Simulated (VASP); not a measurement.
# ScPt in VASP: notebook

The runs below take ScPt through single point, relaxation of the atoms, with PBEsol.

Program: VASP 6.6.1. These are calculated values, not measurements. Logs are shortened: lines on timing, memory, paths and dates and some standing lists are left out, and cuts for length are marked.

**1. The cell of the first run**

The typed cell holds 2 atoms: a = 3.270 Å, b = 3.270 Å, c = 3.270 Å, α = 90.00°, β = 90.00°, γ = 90.00°.

**2. Single point, PBEsol**

Contents of INCAR:

```
SYSTEM = ScPt
PREC = Accurate ; ENCUT = 500
EDIFF = 1E-6 ; ISMEAR = 0
SIGMA = 0.1 ; LREAL = .False.
LASPH = .True. ; NELM = 120
ALGO = Normal ; ISIF = 2
LWAVE = .False. ; LCHARG = .True.
GGA = PS ; LELF = .True.
LVHAR = .True. ; NBANDS = 18
GGA_COMPAT = .False.
```

Contents of KPOINTS:

```
Automatic mesh
0
Gamma
  6 6 6
  0 0 0
```

Contents of POSCAR:

```
ScPt
1.0
    3.2700000000      0.0000000000      0.0000000000
    0.0000000000      3.2700000000      0.0000000000
    0.0000000000      0.0000000000      3.2700000000
Sc Pt
1 1
Direct
    0.5222989564      0.5136091820      0.5340264061
    0.0222213447      0.0113649497      0.0344488537
```

Potentials or basis: VASP PAW PBE potentials, release 64 (Sc_sv, Pt).

Command:

```
$ cat potpaw_PBE.64/Sc_sv/POTCAR potpaw_PBE.64/Pt/POTCAR > POTCAR
$ mpirun -np 1 vasp_std > vasp.out
```

OUTCAR:

```text
SYSTEM = ScPt
   PREC = Accurate
   ENCUT = 500
   EDIFF = 1E-6
   ISMEAR = 0
   LREAL = .False.
   LASPH = .True.
   NELM = 120
   ISIF = 2
   GGA = PS

 ion  position               nearest neighbor table
   1  0.522  0.514  0.534-   2 2.83   2 2.83   2 2.83   2 2.83   2 2.84   2 2.84   2 2.84   2 2.84

   2  0.022  0.011  0.034-   1 2.83   1 2.83   1 2.83   1 2.83   1 2.84   1 2.84   1 2.84   1 2.84

  LATTYP: Found a simple cubic cell.
 ALAT       =     3.2700000000

  Lattice vectors:

 A1 = (   3.2700000000,   0.0000000000,   0.0000000000)
 A2 = (   0.0000000000,   3.2700000000,   0.0000000000)
 A3 = (   0.0000000000,   0.0000000000,   3.2700000000)

Analysis of symmetry for initial positions (statically):
=====================================================================
 Subroutine PRICEL returns:
 Original cell was already a primitive cell.

 Routine SETGRP: Setting up the symmetry group for a
 simple cubic supercell.

 Subroutine GETGRP returns: Found  1 space group operations
 (whereof  1 operations were pure point group operations)
 out of a pool of 48 trial point group operations.

The static configuration has the point symmetry C_1 .

Analysis of symmetry for dynamics (positions and initial velocities):
=====================================================================
 Subroutine PRICEL returns:
 Original cell was already a primitive cell.

 Routine SETGRP: Setting up the symmetry group for a
 simple cubic supercell.

 Subroutine GETGRP returns: Found  1 space group operations
 (whereof  1 operations were pure point group operations)
 out of a pool of 48 trial point group operations.

The dynamic configuration has the point symmetry C_1 .

 Subroutine INISYM returns: Found  1 space group operations
 (whereof  1 operations are pure point group operations),
 and found     1 'primitive' translations

----------------------------------------------------------------------------------------

                                     Primitive cell

  volume of cell :      34.9658

  direct lattice vectors                    reciprocal lattice vectors
     3.270000000  0.000000000  0.000000000     0.305810398  0.000000000  0.000000000
     0.000000000  3.270000000  0.000000000     0.000000000  0.305810398  0.000000000
     0.000000000  0.000000000  3.270000000     0.000000000  0.000000000  0.305810398

  length of vectors
     3.270000000  3.270000000  3.270000000     0.305810398  0.305810398  0.305810398

  position of ions in fractional coordinates (direct lattice)
     0.522298956  0.513609182  0.534026406
     0.022221345  0.011364950  0.034448854
[... 77 lines left out ...]
   EDIFF  = 0.1E-05   stopping-criterion for ELM
   LREAL  =      F    real-space projection
   EDIFFG = 0.1E-04   stopping-criterion for IOM
   NSW    =      0    number of steps for IOM
   IBRION =     -1    ionic relax: 0-MD 1-quasi-New 2-CG
   NFREE  =      0    steps in history (QN), initial steepest desc. (CG)
   ISIF   =      2    stress and relaxation
   ISYM   =      2    0-nonsym 1-usesym 2-fastsym
   POTIM  = 0.5000    time-step for ionic-motion
   TEBEG  =    0.0;   TEEND  =   0.0 temperature during run
   PSTRESS=    0.0 pullay stress
   NELECT =      21.0000    total number of electrons
   NUPDOWN=      -1.0000    fix difference up-down
   EMIN   =  10.00;   EMAX   =-10.00  energy-range for DOS
   EFERMI =   0.00;   METHOD = LEGACY
   ISMEAR =     0;   SIGMA  =   0.10  broadening in eV -4-tet -1-fermi 0-gaus
   EFERMI_NEDOS =   21; number of points for ismear=-14 and -15
   IALGO  =     38    algorithm
   IMIX   =      4    mixing-type and parameters
     AMIX     =   0.40;   BMIX     =  1.00
     AMIX_MAG =   1.60;   BMIX_MAG =  1.00
  volume/ion in A,a.u.               =      17.48       117.98
  Fermi-wavevector in a.u.,A,eV,Ry     =   1.381233  2.610151 25.957245  1.907804
  Thomas-Fermi vector in A             =   2.506036
   LORBIT       =      0    0 simple, 1 ext, 2 COOP (PROOUT), +10 PAW based schemes
   GGA     = PS    functional components
   LHFCALC =     F    Hartree Fock is set to
   AEXX    =    0.0000 exact exchange contribution
   IVDW    =     0    specifies the selected vdW correction
   LEPSILON=     F    determine dielectric tensor
   LRPA    =     F    only Hartree local field effects (RPA)
 non-spin polarized calculation
 Gauss-broadening in eV      SIGMA  =   0.10
  energy-cutoff  :      500.00
  volume of cell :       34.97
 maximum number of plane-waves:       912
   NGX = 11   NGY = 11   NGZ = 11

 number of electron      21.0000001 magnetization

 Free energy of the ion-electron system (eV)
  ---------------------------------------------------
  ext. energy  EPLUGINS =         0.00000000
  ---------------------------------------------------
  free energy    TOTEN  =       -16.06875874 eV

  energy without entropy =      -16.06494927  energy(sigma->0) =      -16.06685401

 E-fermi :   8.0950     XC(G=0): -12.1172

 val. band max:        7.7721629280   @ k =   0.5000   0.0000   0.0000
 cond. band min:       8.1504134632   @ k =   0.5000   0.3333   0.3333
 fundamental gap:      0.3782505352
 Fermi energy:         8.0949840161

 k-point     1 :       0.0000    0.0000    0.0000
  band No.  band energies     occupation
      1     -41.7247      2.00000
      2     -20.3425      2.00000
      3     -20.3425      2.00000
      4     -20.3425      2.00000
      5      -0.2481      2.00000
      6       2.6507      2.00000
[... 481 lines left out ...]
      5       1.7833      2.00000
      6       3.3650      2.00000
[... 10 lines left out ...]
     17      16.9337      0.00000
     18      19.7504      0.00000

 [... further k-points ...]

------------------------ aborting loop because EDIFF is reached ----------------------------------------

  FORCE on cell =-STRESS in cart. coord.  units (eV):
  Direction    XX          YY          ZZ          XY          YZ          ZX
  --------------------------------------------------------------------------------------
  -------------------------------------------------------------------------------------
  Total       -0.4330570     -0.4329253     -0.4328668      0.0000318     -0.0001578     -0.0000023
  in kB      -19.8432307    -19.8371960    -19.8345176      0.0014587     -0.0072307     -0.0001072
  external PRESSURE =     -19.8383147 kB  Pullay stress =       0.0000000 kB

 VOLUME and BASIS-vectors are now :
 -----------------------------------------------------------------------------
  energy-cutoff  :      500.00
  volume of cell :       34.97
      direct lattice vectors                 reciprocal lattice vectors
     3.270000000  0.000000000  0.000000000     0.305810398  0.000000000  0.000000000
     0.000000000  3.270000000  0.000000000     0.000000000  0.305810398  0.000000000
     0.000000000  0.000000000  3.270000000     0.000000000  0.000000000  0.305810398

 POSITION                                       TOTAL-FORCE (eV/Angst)
 -----------------------------------------------------------------------------------
      1.70792      1.67950      1.74627        -0.000973     -0.028680      0.005378
      0.07266      0.03716      0.11265         0.000973      0.028680     -0.005378
 -----------------------------------------------------------------------------------
    total drift:                                0.000053     -0.000083     -0.000064

  FREE ENERGIE OF THE ION-ELECTRON SYSTEM (eV)
  ---------------------------------------------------
  free  energy   TOTEN  =       -16.0687587401 eV

  energy  without entropy=      -16.0649492734  energy(sigma->0) =      -16.06685401
```

stdout:

```text
POSCAR found type information on POSCAR ScPt
 POSCAR found :  2 types and       2 ions
 scaLAPACK will be used
 -----------------------------------------------------------------------------
|                                                                             |
|                                                                             |
|     You enforced a specific xc type in the INCAR file but a different       |
|     I HOPE YOU KNOW WHAT YOU ARE DOING!                                     |
|                                                                             |
 -----------------------------------------------------------------------------

 LDA part: xc-table for (Slater+PW92), standard interpolation
 POSCAR, INCAR and KPOINTS ok, starting setup
 FFT: planning ... GRIDC
 FFT: planning ... GRID_SOFT
 FFT: planning ... GRID
 WAVECAR not read
 entering main loop
```

It took 28 s on 1 thread of Intel Xeon Platinum 8259CL at 2.50GHz (Skylake/Cascade Lake), shared host; peak memory 0.19 GiB.

What came out:

```yaml
Free_energy: -16.0688 eV
Pressure: -2.0 GPa
Largest_force: 0.029 eV/Å
Band_gap_on_the_k_mesh: zero (an odd number of electrons rules out a gap without spin polarisation)
```

Forces on the atoms (eV/Å):
```
Sc  -0.001 -0.029  0.005
Pt   0.001  0.029 -0.005
```

Caveat: the PAW data sets were made with another functional, which shifts forces and pressure a little; spin-orbit coupling is left out, which moves the levels of the heavy elements.

**3. Relaxation of the atoms, PBEsol**

Contents of INCAR:

```
  ALGO = Normal
  EDIFF = 1E-7
  EDIFFG = -0.03
  ENCUT = 450
  GGA = PS
  GGA_COMPAT = F
  IBRION = 2
  ISIF = 2
  ISMEAR = 0
  LASPH = T
  LCHARG = F
  LREAL = F
  LWAVE = F
  NELM = 120
  NELMIN = 4
  NSW = 60
  PREC = Accurate
  SIGMA = 0.1
```

Contents of KPOINTS:

```
k-points
0
Gamma
  6 6 6
```

Contents of POSCAR:

```
ScPt
1.0
    3.2700000000      0.0000000000      0.0000000000
    0.0000000000      3.2700000000      0.0000000000
    0.0000000000      0.0000000000      3.2700000000
Sc Pt
1 1
Direct
    0.5000000000      0.5000000000      0.5000000000
    0.0000000000      0.0000000000      0.0000000000
```

Potentials or basis: VASP PAW PBE potentials, release 64 (Sc_sv, Pt).

Command:

```
$ cat potpaw_PBE.64/Sc_sv/POTCAR potpaw_PBE.64/Pt/POTCAR > POTCAR
$ mpirun -np 1 vasp_std > vasp.out
```

Run time: 6.9 s. Hardware: 1 thread of Intel Xeon Platinum 8259CL at 2.50GHz (Skylake/Cascade Lake), shared host; peak memory 0.14 GiB.

Results (log left out):

```yaml
Free_energy: -16.0687 eV
Pressure_after_relaxing: -1.9 GPa
Band_gap_on_the_k_mesh: zero (an odd number of electrons rules out a gap without spin polarisation)
```

Final structure:
```yaml
crystal:
  lattice:
    - [3.27000, 0.00000, 0.00000]
    - [0.00000, 3.27000, 0.00000]
    - [0.00000, 0.00000, 3.27000]
  atoms:
    - { symbol: Sc, position: [0.50000, 0.50000, 0.50000] }
    - { symbol: Pt, position: [0.00000, 0.00000, 0.00000] }
```

Levels at points of the mesh, in eV from the Fermi level:
| k point | band 8 | band 9 | band 10 | band 11 | band 12 | band 13 |
| --- | --- | --- | --- | --- | --- | --- |
| (0.00, 0.00, 0.00) | -3.05 | -3.05 | -3.05 | 1.25 | 1.25 | 3.27 |
| (0.50, 0.00, 0.00) | -3.44 | -3.44 | -2.65 | -1.12 | -0.32 | 0.99 |
| (0.50, 0.50, 0.00) | -4.10 | -1.81 | -1.02 | 0.07 | 0.07 | 1.76 |
| (0.50, 0.50, 0.50) | -1.75 | -1.75 | -1.62 | -1.62 | -1.62 | 2.85 |

Caveat: the relaxation stopped at its first step, so nothing moved; the PAW data sets were made with another functional, which shifts forces and pressure a little; spin-orbit coupling is left out, which moves the levels of the heavy elements.
